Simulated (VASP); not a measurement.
# Na2WO4 (Na2WO4 (Fd-3m)) (Fd-3m) in VASP: single point with LDA

Aim: the single point of Na2WO4 (Na2WO4 (Fd-3m)) with LDA.

Program: VASP 6.6.1. These are calculated values, not measurements. Logs are shortened: lines on timing, memory, paths and dates and some standing lists are left out, and cuts for length are marked.

**1. The cell of the first run**

Symmetry: Fd-3m, No. 227, cubic system. The conventional cell has a = 8.932 Å, b = 8.932 Å, c = 8.932 Å, α = 90.00°, β = 90.00°, γ = 90.00°. Na (site symmetry -3m) has 6 O at 2.33 Å within 3.1 Å. W (site symmetry -43m) has 4 O at 1.78 Å within 2.4 Å. Within 2.4 Å of O (site symmetry 3m) lie 1 W at 1.78 Å and 3 Na at 2.33 Å.

**2. Single point, LDA**

INCAR

```
PREC     = Accurate       # precision mode
ENCUT    = 520            # plane-wave cutoff, eV
EDIFF    = 1E-6           # SCF threshold, eV
ISMEAR   = -1             # smearing method
SIGMA    = 0.01           # smearing width, eV
LREAL    = False          # projectors in reciprocal space
LASPH    = True           # aspherical terms in the spheres
NELM     = 60             # most SCF steps
ALGO     = Normal         # electronic algorithm
ISIF     = 2              # what is computed and relaxed
LWAVE    = False          # write WAVECAR
LCHARG   = False          # write CHGCAR
NBANDS   = 65             # bands
```

KPOINTS

```
Automatic mesh
0
Gamma
  6 6 6
```

POSCAR

```
Na2WO4
1.0
    0.0000000000      4.4660092730      4.4660092730
    4.4660092730      0.0000000000      4.4660092730
    4.4660092730      4.4660092730      0.0000000000
Na W O
4 2 8
Direct
    0.6250000003      0.1250000001      0.1250000001
    0.1250000001      0.6250000003      0.1250000001
    0.1250000001      0.1250000001      0.6250000003
    0.1250000001      0.1250000001      0.1250000001
    0.7500000003      0.7500000003      0.7500000003
    0.5000000002      0.5000000002      0.5000000002
    0.4052423702      0.8649192104      0.8649192104
    0.8649192104      0.4052423702      0.8649192104
    0.8649192104      0.8649192104      0.4052423702
    0.8649192104      0.8649192104      0.8649192104
    0.8447576304      0.3850807902      0.3850807902
    0.3850807902      0.8447576304      0.3850807902
    0.3850807902      0.3850807902      0.8447576304
    0.3850807902      0.3850807902      0.3850807902
```

Potentials or basis: VASP PAW LDA potentials, release 64 (Na_pv, W_sv, O).

Launch:

```console
cat potpaw_LDA.64/Na_pv/POTCAR potpaw_LDA.64/W_sv/POTCAR potpaw_LDA.64/O/POTCAR > POTCAR
mpirun -np 1 vasp_std > vasp.out
```

OUTCAR:

```text
PREC = Accurate
   ENCUT = 520
   EDIFF = 1E-6
   ISMEAR = -1
   LREAL = False
   LASPH = True
   NELM = 60
   ISIF = 2

 ion  position               nearest neighbor table
   1  0.625  0.125  0.125-  10 2.33  12 2.33  13 2.33   9 2.33   8 2.33  14 2.33
   2  0.125  0.625  0.125-  10 2.33  11 2.33  13 2.33   9 2.33   7 2.33  14 2.33
   3  0.125  0.125  0.625-  10 2.33  11 2.33  12 2.33   8 2.33   7 2.33  14 2.33
   4  0.125  0.125  0.125-   7 2.33   8 2.33   9 2.33  11 2.33  12 2.33  13 2.33
   5  0.750  0.750  0.750-   7 1.78   8 1.78   9 1.78  10 1.78
   6  0.500  0.500  0.500-  14 1.78  12 1.78  13 1.78  11 1.78
   7  0.405  0.865  0.865-   5 1.78   4 2.33   2 2.33   3 2.33
   8  0.865  0.405  0.865-   5 1.78   4 2.33   1 2.33   3 2.33
   9  0.865  0.865  0.405-   5 1.78   4 2.33   1 2.33   2 2.33
  10  0.865  0.865  0.865-   5 1.78   2 2.33   3 2.33   1 2.33
  11  0.845  0.385  0.385-   6 1.78   3 2.33   2 2.33   4 2.33
  12  0.385  0.845  0.385-   6 1.78   3 2.33   1 2.33   4 2.33
  13  0.385  0.385  0.845-   6 1.78   2 2.33   1 2.33   4 2.33
  14  0.385  0.385  0.385-   6 1.78   2 2.33   3 2.33   1 2.33

  LATTYP: Found a face centered cubic cell.
 ALAT       =     8.9320185460

  Lattice vectors:

 A1 = (   0.0000000000,   4.4660092730,   4.4660092730)
 A2 = (   4.4660092730,   0.0000000000,   4.4660092730)
 A3 = (   4.4660092730,   4.4660092730,   0.0000000000)

Analysis of symmetry for initial positions (statically):
=====================================================================
 Subroutine PRICEL returns:
 Original cell was already a primitive cell.

 Routine SETGRP: Setting up the symmetry group for a
 face centered cubic supercell.

 Subroutine GETGRP returns: Found 48 space group operations
 (whereof 24 operations were pure point group operations)
 out of a pool of 48 trial point group operations.

The static configuration has the point symmetry T_d .
 The point group associated with its full space group is O_h .

Analysis of symmetry for dynamics (positions and initial velocities):
=====================================================================
 Subroutine PRICEL returns:
 Original cell was already a primitive cell.

 Routine SETGRP: Setting up the symmetry group for a
 face centered cubic supercell.

 Subroutine GETGRP returns: Found 48 space group operations
 (whereof 24 operations were pure point group operations)
 out of a pool of 48 trial point group operations.

The dynamic configuration has the point symmetry T_d .
 The point group associated with its full space group is O_h .

 Subroutine INISYM returns: Found 48 space group operations
 (whereof 24 operations are pure point group operations),
 and found     1 'primitive' translations

----------------------------------------------------------------------------------------

                                     Primitive cell

  volume of cell :     178.1512

  direct lattice vectors                    reciprocal lattice vectors
     0.000000000  4.466009273  4.466009273    -0.111956776  0.111956776  0.111956776
     4.466009273  0.000000000  4.466009273     0.111956776 -0.111956776  0.111956776
     4.466009273  4.466009273  0.000000000     0.111956776  0.111956776 -0.111956776

  length of vectors
     6.315890884  6.315890884  6.315890884     0.193914824  0.193914824  0.193914824

  position of ions in fractional coordinates (direct lattice)
     0.625000000  0.125000000  0.125000000
     0.125000000  0.625000000  0.125000000
     0.125000000  0.125000000  0.625000000
     0.125000000  0.125000000  0.125000000
     0.750000000  0.750000000  0.750000000
     0.500000000  0.500000000  0.500000000
     0.405242370  0.864919210  0.864919210
     0.864919210  0.405242370  0.864919210
     0.864919210  0.864919210  0.405242370
     0.864919210  0.864919210  0.864919210
     0.844757630  0.385080790  0.385080790
     0.385080790  0.844757630  0.385080790
     0.385080790  0.385080790  0.844757630
     0.385080790  0.385080790  0.385080790

  ion indices of the primitive-cell ions
   primitive index   ion index
                 1           1
                 2           2
                 3           3
                 4           4
                 5           5
                 6           6
                 7           7
                 8           8
                 9           9
                10          10
                11          11
                12          12
                13          13
                14          14

----------------------------------------------------------------------------------------

 KPOINTS: Automatic mesh

Automatic generation of k-mesh.
 Grid dimensions read from file:
 generate k-points for:    6    6    6

 Generating k-lattice:

  Cartesian coordinates                     Fractional coordinates (reciprocal lattice)
    -0.018659463  0.018659463  0.018659463     0.166666667  0.000000000  0.000000000
     0.018659463 -0.018659463  0.018659463     0.000000000  0.166666667  0.000000000
     0.018659463  0.018659463 -0.018659463     0.000000000  0.000000000  0.166666667

  Length of vectors
     0.032319137  0.032319137  0.032319137

  Shift w.r.t. Gamma in fractional coordinates (k-lattice)
     0.000000000  0.000000000  0.000000000

 Subroutine IBZKPT returns following result:
 ===========================================

 Found     16 irreducible k-points:

 Following reciprocal coordinates:
            Coordinates               Weight
  0.000000  0.000000  0.000000      1.000000
  0.166667  0.000000  0.000000      8.000000
  0.333333  0.000000  0.000000      8.000000
  0.500000  0.000000  0.000000      4.000000
  0.166667  0.166667  0.000000      6.000000
  0.333333  0.166667  0.000000     24.000000
[... 8 lines left out ...]
 -0.333333  0.333333  0.166667     24.000000
 -0.333333  0.500000  0.166667     12.000000
   k-points           NKPTS =     16   k-points in BZ     NKDIM =     16   number of bands    NBANDS=     65
   number of dos      NEDOS =    301   number of ions     NIONS =     14
   total plane-waves  NPLWV = 110592
   dimension x,y,z NGX =    48 NGY =   48 NGZ =   48
   dimension x,y,z NGXF=    96 NGYF=   96 NGZF=   96
   ions per type =               4   2   8
   NGX,Y,Z   is equivalent  to a cutoff of  12.63, 12.63, 12.63 a.u.
   NGXF,Y,Z  is equivalent  to a cutoff of  25.27, 25.27, 25.27 a.u.
 SYSTEM =  unknown system
   PREC   = accura    normal or accurate (medium, high low for compatibility)
   ISTART =      0    job   : 0-new  1-cont  2-samecut
   ICHARG =      2    charge: 1-file 2-atom 10-const
   ISPIN  =      1    spin polarized calculation?
   LNONCOLLINEAR =      F non collinear calculations
   LSORBIT =      F    spin-orbit coupling
   LASPH  =      T    aspherical Exc in radial PAW
   ENCUT  =  520.0 eV  38.22 Ry    6.18 a.u.  11.74 11.74 11.74*2*pi/ulx,y,z
   NELM   =     60;   NELMIN=  2; NELMDL= -5     # of ELM steps
   EDIFF  = 0.1E-05   stopping-criterion for ELM
   LREAL  =      F    real-space projection
   EDIFFG = 0.1E-04   stopping-criterion for IOM
   NSW    =      0    number of steps for IOM
   IBRION =     -1    ionic relax: 0-MD 1-quasi-New 2-CG
   NFREE  =      0    steps in history (QN), initial steepest desc. (CG)
   ISIF   =      2    stress and relaxation
   ISYM   =      2    0-nonsym 1-usesym 2-fastsym
   POTIM  = 0.5000    time-step for ionic-motion
   TEBEG  =    0.0;   TEEND  =   0.0 temperature during run
   PSTRESS=    0.0 pullay stress
   NELECT =     104.0000    total number of electrons
   NUPDOWN=      -1.0000    fix difference up-down
   EMIN   =  10.00;   EMAX   =-10.00  energy-range for DOS
   EFERMI =   0.00;   METHOD = LEGACY
   ISMEAR =    -1;   SIGMA  =   0.01  broadening in eV -4-tet -1-fermi 0-gaus
   EFERMI_NEDOS =   21; number of points for ismear=-14 and -15
   IALGO  =     38    algorithm
   IMIX   =      4    mixing-type and parameters
     AMIX     =   0.40;   BMIX     =  1.00
     AMIX_MAG =   1.60;   BMIX_MAG =  1.00
  volume/ion in A,a.u.               =      12.73        85.87
  Fermi-wavevector in a.u.,A,eV,Ry     =   1.368221  2.585563 25.470505  1.872029
  Thomas-Fermi vector in A             =   2.494204
   LORBIT       =      0    0 simple, 1 ext, 2 COOP (PROOUT), +10 PAW based schemes
   GGA     = CA    functional components
   LHFCALC =     F    Hartree Fock is set to
   AEXX    =    0.0000 exact exchange contribution
   IVDW    =     0    specifies the selected vdW correction
   LEPSILON=     F    determine dielectric tensor
   LRPA    =     F    only Hartree local field effects (RPA)
 non-spin polarized calculation
  energy-cutoff  :      520.00
  volume of cell :      178.15
 maximum number of plane-waves:      4817
   NGX = 23   NGY = 23   NGZ = 23

 number of electron     104.0000043 magnetization

 Free energy of the ion-electron system (eV)
  ---------------------------------------------------
  ext. energy  EPLUGINS =         0.00000000
  ---------------------------------------------------
  free energy    TOTEN  =      -109.50290945 eV

  energy without entropy =     -109.50290945  energy(sigma->0) =     -109.50290945

 E-fermi :   0.9105     XC(G=0): -10.6167

 val. band max:        0.5420267762   @ k =   0.0000   0.0000   0.0000
 cond. band min:       5.6457031093   @ k =   0.0000   0.0000   0.0000
 fundamental gap:      5.1036763331
 Fermi energy:         0.9105041915

 k-point     1 :       0.0000    0.0000    0.0000
  band No.  band energies     occupation
      1     -71.9296      2.00000
      2     -71.9289      2.00000
      3     -36.6744      2.00000
      4     -36.6744      2.00000
      5     -36.6744      2.00000
      6     -36.6653      2.00000
[... 56 lines left out ...]
     63       8.6671      0.00000
     64      10.6361      0.00000

 k-point     2 :       0.1667    0.0000    0.0000
  band No.  band energies     occupation
      1     -71.9295      2.00000
      2     -71.9290      2.00000
      3     -36.6747      2.00000
      4     -36.6747      2.00000
      5     -36.6744      2.00000
      6     -36.6653      2.00000
[... 56 lines left out ...]
     63       8.6349      0.00000
     64      10.2161      0.00000

 k-point     3 :       0.3333    0.0000    0.0000
  band No.  band energies     occupation
      1     -71.9295      2.00000
      2     -71.9291      2.00000
      3     -36.6753      2.00000
      4     -36.6753      2.00000
      5     -36.6745      2.00000
      6     -36.6653      2.00000
[... 860 lines left out ...]
     63       8.7495      0.00000
     64       9.2398      0.00000

 k-point    16 :      -0.3333    0.5000    0.1667
  band No.  band energies     occupation
      1     -71.9293      2.00000
      2     -71.9293      2.00000
      3     -36.6767      2.00000
      4     -36.6767      2.00000
      5     -36.6699      2.00000
      6     -36.6699      2.00000
[... 56 lines left out ...]
     63       9.0869      0.00000
     64       9.0869      0.00000
 [bands above 64 left out]

------------------------ aborting loop because EDIFF is reached ----------------------------------------

  FORCE on cell =-STRESS in cart. coord.  units (eV):
  Direction    XX          YY          ZZ          XY          YZ          ZX
  --------------------------------------------------------------------------------------
  -------------------------------------------------------------------------------------
  Total        2.4957508      2.4957508      2.4957508      0.0000000      0.0000000     -0.0000000
  in kB       22.4451720     22.4451720     22.4451720      0.0000000      0.0000000     -0.0000000
  external PRESSURE =      22.4451720 kB  Pullay stress =       0.0000000 kB

 VOLUME and BASIS-vectors are now :
 -----------------------------------------------------------------------------
  energy-cutoff  :      520.00
  volume of cell :      178.15
      direct lattice vectors                 reciprocal lattice vectors
     0.000000000  4.466009273  4.466009273    -0.111956776  0.111956776  0.111956776
     4.466009273  0.000000000  4.466009273     0.111956776 -0.111956776  0.111956776
     4.466009273  4.466009273  0.000000000     0.111956776  0.111956776 -0.111956776

 POSITION                                       TOTAL-FORCE (eV/Angst)
 -----------------------------------------------------------------------------------
      1.11650      3.34951      3.34951        -0.000000     -0.000000     -0.000000
      3.34951      1.11650      3.34951        -0.000000     -0.000000     -0.000000
      3.34951      3.34951      1.11650        -0.000000     -0.000000     -0.000000
      1.11650      1.11650      1.11650        -0.000000     -0.000000     -0.000000
      6.69901      6.69901      6.69901        -0.000000     -0.000000     -0.000000
      4.46601      4.46601      4.46601        -0.000000     -0.000000     -0.000000
      7.72547      5.67255      5.67255         0.304491     -0.304491     -0.304491
      5.67255      7.72547      5.67255        -0.304491      0.304491     -0.304491
      5.67255      5.67255      7.72547        -0.304491     -0.304491      0.304491
      7.72547      7.72547      7.72547         0.304491      0.304491      0.304491
      3.43955      5.49247      5.49247        -0.304491      0.304491      0.304491
      5.49247      3.43955      5.49247         0.304491     -0.304491      0.304491
      5.49247      5.49247      3.43955         0.304491      0.304491     -0.304491
      3.43955      3.43955      3.43955        -0.304491     -0.304491     -0.304491
 -----------------------------------------------------------------------------------
    total drift:                               -0.000012     -0.000012     -0.000010

  FREE ENERGIE OF THE ION-ELECTRON SYSTEM (eV)
  ---------------------------------------------------
  free  energy   TOTEN  =      -109.5029094524 eV

  energy  without entropy=     -109.5029094524  energy(sigma->0) =     -109.50290945
```

Run time: 2.7 min. Hardware: 1 thread of Intel Xeon Platinum 8375C at 2.90GHz (Ice Lake), shared host; peak memory 0.33 GiB.

Results:

- Free energy: -109.5029 eV
- Pressure: 2.2 GPa
- Largest force: 0.527 eV/Å
- Band gap on the k mesh: 5.10 eV, direct

Forces in eV/Å, atoms in the order of the input:
```
Na   0.000  0.000  0.000
Na   0.000  0.000  0.000
Na   0.000  0.000  0.000
Na   0.000  0.000  0.000
W    0.000  0.000  0.000
W    0.000  0.000  0.000
O    0.304 -0.304 -0.304
O   -0.304  0.304 -0.304
O   -0.304 -0.304  0.304
O    0.304  0.304  0.304
O   -0.304  0.304  0.304
O    0.304 -0.304  0.304
O    0.304  0.304 -0.304
O   -0.304 -0.304 -0.304
```

Levels at points of the mesh, in eV from the valence-band top:
```csv
k point,band 50,band 51,band 52,band 53,band 54,band 55
"(0.00, 0.00, 0.00)",0.00,0.00,0.00,5.10,5.30,5.30
"(0.50, 0.00, 0.00)",-0.12,-0.10,-0.10,5.36,5.36,5.54
"(0.50, 0.50, 0.00)",-0.32,-0.06,-0.06,5.30,5.30,5.63
```

Caveat: spin-orbit coupling is left out, which moves the levels of the heavy elements. As with any semilocal functional, this LDA gap is likely too small.
